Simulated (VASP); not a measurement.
# Be3N2 (R3m) in VASP: single point with PBEsol

Aim: the single point of Be3N2 with PBEsol.

All numbers are computed with VASP 6.6.1; they aren't measurements. Logs are shortened: lines on timing, memory, paths and dates and some standing lists are left out, and cuts for length are marked.

**1. The cell of the first run**

Symmetry: R3m, No. 160, trigonal system. Conventional cell: a = 2.840 Å, b = 2.840 Å, c = 14.599 Å, α = 90.00°, β = 90.00°, γ = 120.00°. Be (site symmetry 3m) has 4 N at 1.65 to 2.20 Å and 3 Be at 2.23 Å within 2.3 Å. Be (site symmetry 3m) has 4 N at 1.66 to 1.84 Å and 3 Be at 2.24 Å within 2.3 Å. Be (site symmetry 3m) has 4 N at 1.68 to 1.78 Å and 6 Be at 2.23 to 2.24 Å within 2.3 Å. N (site symmetry 3m) has 5 Be at 1.65 to 1.68 Å within 2.2 Å. Within 2.4 Å of N (site symmetry 3m) lie 7 Be at 1.78 to 2.20 Å.

**2. Single point, PBEsol**

INCAR reads:

```
SYSTEM = Be3N2
PREC = Accurate
ENCUT = 600
EDIFF = 1E-6
ISMEAR = 0
SIGMA = 0.01
LREAL = .False.
LASPH = .True.
NELM = 120
ALGO = Normal
ISIF = 2
LWAVE = .False.
LCHARG = .True.
GGA = PS
LELF = .True.
LVHAR = .True.
NBANDS = 16
GGA_COMPAT = .False.
```

KPOINTS reads:

```
regular mesh
0
Gamma
  8 8 8
  0 0 0
```

POSCAR reads:

```
Be3N2
1.0
    1.4198050000      0.8197247989      4.8662156667
   -1.4198050000      0.8197247989      4.8662156667
    0.0000000000     -1.6394495979      4.8662156667
Be N
3 2
Direct
    0.1409990000      0.1409990000      0.1409990000
    0.6823056667      0.6823056667      0.6823056667
    0.9111936667      0.9111936667      0.9111936667
    0.7958376667      0.7958376667      0.7958376667
    0.2915650000      0.2915650000      0.2915650000
```

Potentials or basis: VASP PAW PBE potentials, release 64 (Be, N).

On the command line:

```sh
cat potpaw_PBE.64/Be/POTCAR potpaw_PBE.64/N/POTCAR > POTCAR
mpirun -np 1 vasp_std > vasp.out
```

OUTCAR:

```text
SYSTEM = Be3N2
   PREC = Accurate
   ENCUT = 600
   EDIFF = 1E-6
   ISMEAR = 0
   LREAL = .False.
   LASPH = .True.
   NELM = 120
   ISIF = 2
   GGA = PS

 ion  position               nearest neighbor table
   1  0.141  0.141  0.141-   4 1.65   4 1.65   4 1.65   3 2.23   3 2.23   3 2.23
   2  0.682  0.682  0.682-   4 1.66   5 1.84   5 1.84   5 1.84   3 2.24   3 2.24   3 2.24
   3  0.911  0.911  0.911-   4 1.68   5 1.78   5 1.78   5 1.78   1 2.23   1 2.23   1 2.23   2 2.24
                             2 2.24   2 2.24
   4  0.796  0.796  0.796-   1 1.65   1 1.65   1 1.65   2 1.66   3 1.68
   5  0.292  0.292  0.292-   3 1.78   3 1.78   3 1.78   2 1.84   2 1.84   2 1.84

  LATTYP: Found a trigonal (rhomboedric) cell.
 ALAT       =     5.1349634759
 COS(alpha) =     0.8470981710

  Lattice vectors:

 A1 = (   1.4198050000,   0.8197247989,   4.8662156667)
 A2 = (  -1.4198050000,   0.8197247989,   4.8662156667)
 A3 = (   0.0000000000,  -1.6394495979,   4.8662156667)

Analysis of symmetry for initial positions (statically):
=====================================================================
 Subroutine PRICEL returns:
 Original cell was already a primitive cell.

 Routine SETGRP: Setting up the symmetry group for a
 trigonal (rhombohedral) supercell.

 Subroutine GETGRP returns: Found  6 space group operations
 (whereof  6 operations were pure point group operations)
 out of a pool of 12 trial point group operations.

The static configuration has the point symmetry C_3v.

Analysis of symmetry for dynamics (positions and initial velocities):
=====================================================================
 Subroutine PRICEL returns:
 Original cell was already a primitive cell.

 Routine SETGRP: Setting up the symmetry group for a
 trigonal (rhombohedral) supercell.

 Subroutine GETGRP returns: Found  6 space group operations
 (whereof  6 operations were pure point group operations)
 out of a pool of 12 trial point group operations.

The dynamic configuration has the point symmetry C_3v.

 Subroutine INISYM returns: Found  6 space group operations
 (whereof  6 operations are pure point group operations),
 and found     1 'primitive' translations

----------------------------------------------------------------------------------------

                                     Primitive cell

  volume of cell :      33.9813

  direct lattice vectors                    reciprocal lattice vectors
[... 98 lines left out ...]
   NFREE  =      0    steps in history (QN), initial steepest desc. (CG)
   ISIF   =      2    stress and relaxation
   ISYM   =      2    0-nonsym 1-usesym 2-fastsym
   POTIM  = 0.5000    time-step for ionic-motion
   TEBEG  =    0.0;   TEEND  =   0.0 temperature during run
   PSTRESS=    0.0 pullay stress
   NELECT =      16.0000    total number of electrons
   NUPDOWN=      -1.0000    fix difference up-down
   EMIN   =  10.00;   EMAX   =-10.00  energy-range for DOS
   EFERMI =   0.00;   METHOD = LEGACY
   ISMEAR =     0;   SIGMA  =   0.01  broadening in eV -4-tet -1-fermi 0-gaus
   EFERMI_NEDOS =   21; number of points for ismear=-14 and -15
   IALGO  =     38    algorithm
   IMIX   =      4    mixing-type and parameters
     AMIX     =   0.40;   BMIX     =  1.00
     AMIX_MAG =   1.60;   BMIX_MAG =  1.00
  volume/ion in A,a.u.               =       6.80        45.86
  Fermi-wavevector in a.u.,A,eV,Ry     =   1.273606  2.406766 22.069626  1.622072
  Thomas-Fermi vector in A             =   2.406420
   LORBIT       =      0    0 simple, 1 ext, 2 COOP (PROOUT), +10 PAW based schemes
   GGA     = PS    functional components
   LHFCALC =     F    Hartree Fock is set to
   AEXX    =    0.0000 exact exchange contribution
   IVDW    =     0    specifies the selected vdW correction
   LEPSILON=     F    determine dielectric tensor
   LRPA    =     F    only Hartree local field effects (RPA)
 non-spin polarized calculation
 Gauss-broadening in eV      SIGMA  =   0.01
  energy-cutoff  :      600.00
  volume of cell :       33.98
 maximum number of plane-waves:      1145
 NGX is ok and might be reduce to    42
   NGX = 21   NGY = 21   NGZ = 21

 number of electron      15.9999999 magnetization

 Free energy of the ion-electron system (eV)
  ---------------------------------------------------
  ext. energy  EPLUGINS =         0.00000000
  ---------------------------------------------------
  free energy    TOTEN  =       -34.70843782 eV

  energy without entropy =      -34.70843782  energy(sigma->0) =      -34.70843782

 E-fermi :   5.9663     XC(G=0): -11.5319

 val. band max:        5.8877173312   @ k =   0.0000   0.0000   0.0000
 cond. band min:       8.5206313831   @ k =   0.5000   0.5000   0.0000
 fundamental gap:      2.6329140519
 Fermi energy:         5.9662757001

 k-point     1 :       0.0000    0.0000    0.0000
  band No.  band energies     occupation
      1     -10.5530      2.00000
      2      -8.3317      2.00000
      3      -1.7623      2.00000
      4       4.6882      2.00000
      5       4.6882      2.00000
      6       5.4307      2.00000
[... 433 lines left out ...]
      3      -0.3328      2.00000
      4       1.5356      2.00000
      5       3.1052      2.00000
      6       3.7477      2.00000
[... 8 lines left out ...]
     15      18.7382      0.00000
     16      18.9929      0.00000

 [... further k-points ...]

------------------------ aborting loop because EDIFF is reached ----------------------------------------

  FORCE on cell =-STRESS in cart. coord.  units (eV):
  Direction    XX          YY          ZZ          XY          YZ          ZX
  --------------------------------------------------------------------------------------
  -------------------------------------------------------------------------------------
  Total       -0.1485092     -0.1485092     -0.2437458     -0.0000000      0.0000000     -0.0000000
  in kB       -7.0020387     -7.0020387    -11.4923353     -0.0000000      0.0000000     -0.0000000
  external PRESSURE =      -8.4988043 kB  Pullay stress =       0.0000000 kB

 VOLUME and BASIS-vectors are now :
 -----------------------------------------------------------------------------
  energy-cutoff  :      600.00
  volume of cell :       33.98
      direct lattice vectors                 reciprocal lattice vectors
     1.419805000  0.819724799  4.866215667     0.352161036  0.203320269  0.068499499
    -1.419805000  0.819724799  4.866215667    -0.352161036  0.203320269  0.068499499
     0.000000000 -1.639449598  4.866215667     0.000000000 -0.406640538  0.068499499

 POSITION                                       TOTAL-FORCE (eV/Angst)
 -----------------------------------------------------------------------------------
      0.00000     -0.00000      2.05839         0.000000      0.000000     -0.004716
      0.00000     -0.00000      9.96074         0.000000     -0.000000      0.038863
      0.00000     -0.00000     13.30219         0.000000      0.000000     -0.030170
      0.00000     -0.00000     11.61815         0.000000      0.000000     -0.008135
      0.00000     -0.00000      4.25645         0.000000     -0.000000      0.004158
 -----------------------------------------------------------------------------------
    total drift:                               -0.000000     -0.000000     -0.000232

  FREE ENERGIE OF THE ION-ELECTRON SYSTEM (eV)
  ---------------------------------------------------
  free  energy   TOTEN  =       -34.7084378185 eV

  energy  without entropy=      -34.7084378185  energy(sigma->0) =      -34.70843782
```

OSZICAR:

```text
N       E                     dE             d eps       ncg     rms          rms(c)
DAV:   1     0.467124440054E+02    0.46712E+02   -0.83495E+03  2080   0.104E+03
DAV:   2    -0.338151768227E+02   -0.80528E+02   -0.73356E+02  2992   0.245E+02
DAV:   3    -0.375944146732E+02   -0.37792E+01   -0.37568E+01  2944   0.498E+01
DAV:   4    -0.376270656083E+02   -0.32651E-01   -0.32644E-01  2336   0.538E+00
DAV:   5    -0.376274257781E+02   -0.36017E-03   -0.36015E-03  2896   0.465E-01    0.940E+00
DAV:   6    -0.347929428815E+02    0.28345E+01   -0.57813E+00  2968   0.192E+01    0.343E+00
DAV:   7    -0.347457279108E+02    0.47215E-01   -0.60223E-01  2568   0.588E+00    0.257E+00
DAV:   8    -0.347181026463E+02    0.27625E-01   -0.11851E-01  3032   0.295E+00    0.766E-01
DAV:   9    -0.347084256218E+02    0.96770E-02   -0.22134E-02  2888   0.134E+00    0.242E-01
DAV:  10    -0.347084018054E+02    0.23816E-04   -0.28506E-03  2672   0.416E-01    0.804E-02
DAV:  11    -0.347084350238E+02   -0.33218E-04   -0.79999E-05  2952   0.806E-02    0.194E-02
DAV:  12    -0.347084374805E+02   -0.24567E-05   -0.15405E-05  2552   0.381E-02    0.953E-03
DAV:  13    -0.347084378185E+02   -0.33797E-06   -0.33648E-06  2696   0.147E-02
   1 F= -.34708438E+02 E0= -.34708438E+02  d E =-.347584E-31
```

stdout:

```text
POSCAR found type information on POSCAR BeN
 POSCAR found :  2 types and       5 ions
 scaLAPACK will be used
 -----------------------------------------------------------------------------
|                                                                             |
|                                                                             |
|     You enforced a specific xc type in the INCAR file but a different       |
|     I HOPE YOU KNOW WHAT YOU ARE DOING!                                     |
|                                                                             |
 -----------------------------------------------------------------------------

 LDA part: xc-table for (Slater+PW92), standard interpolation
 POSCAR, INCAR and KPOINTS ok, starting setup
 FFT: planning ... GRIDC
 FFT: planning ... GRID_SOFT
 FFT: planning ... GRID
 WAVECAR not read
 entering main loop
```

Run time: 70 s. Hardware: 1 thread of Intel Xeon 6975P-C (Granite Rapids), shared host; peak memory 0.25 GiB.

What came out:

| Item | Value |
| --- | --- |
| Free energy | -34.7084 eV |
| Pressure | -0.8 GPa |
| Largest force | 0.039 eV/Å |
| Band gap on the k mesh | 2.63 eV (least direct gap 3.70 eV) |

Forces in eV/Å, atoms in the order of the input:
```
Be   0.000  0.000 -0.005
Be   0.000  0.000  0.039
Be   0.000  0.000 -0.030
N    0.000  0.000 -0.008
N    0.000  0.000  0.004
```

Levels at points of the mesh, in eV from the valence-band top:
```tsv
k point	band 6	band 7	band 8	band 9	band 10	band 11
(0.00, 0.00, 0.00)	-0.46	0.00	0.00	5.95	7.74	8.26
(0.50, 0.00, 0.00)	-3.11	-3.01	-2.10	5.39	6.52	10.22
(0.50, 0.50, 0.00)	-3.51	-1.34	-1.07	2.63	7.58	8.76
(0.50, 0.50, 0.50)	-0.98	-0.34	-0.34	6.88	8.72	9.02
```

Caveat: the PAW data sets were made with another functional, which shifts forces and pressure a little.
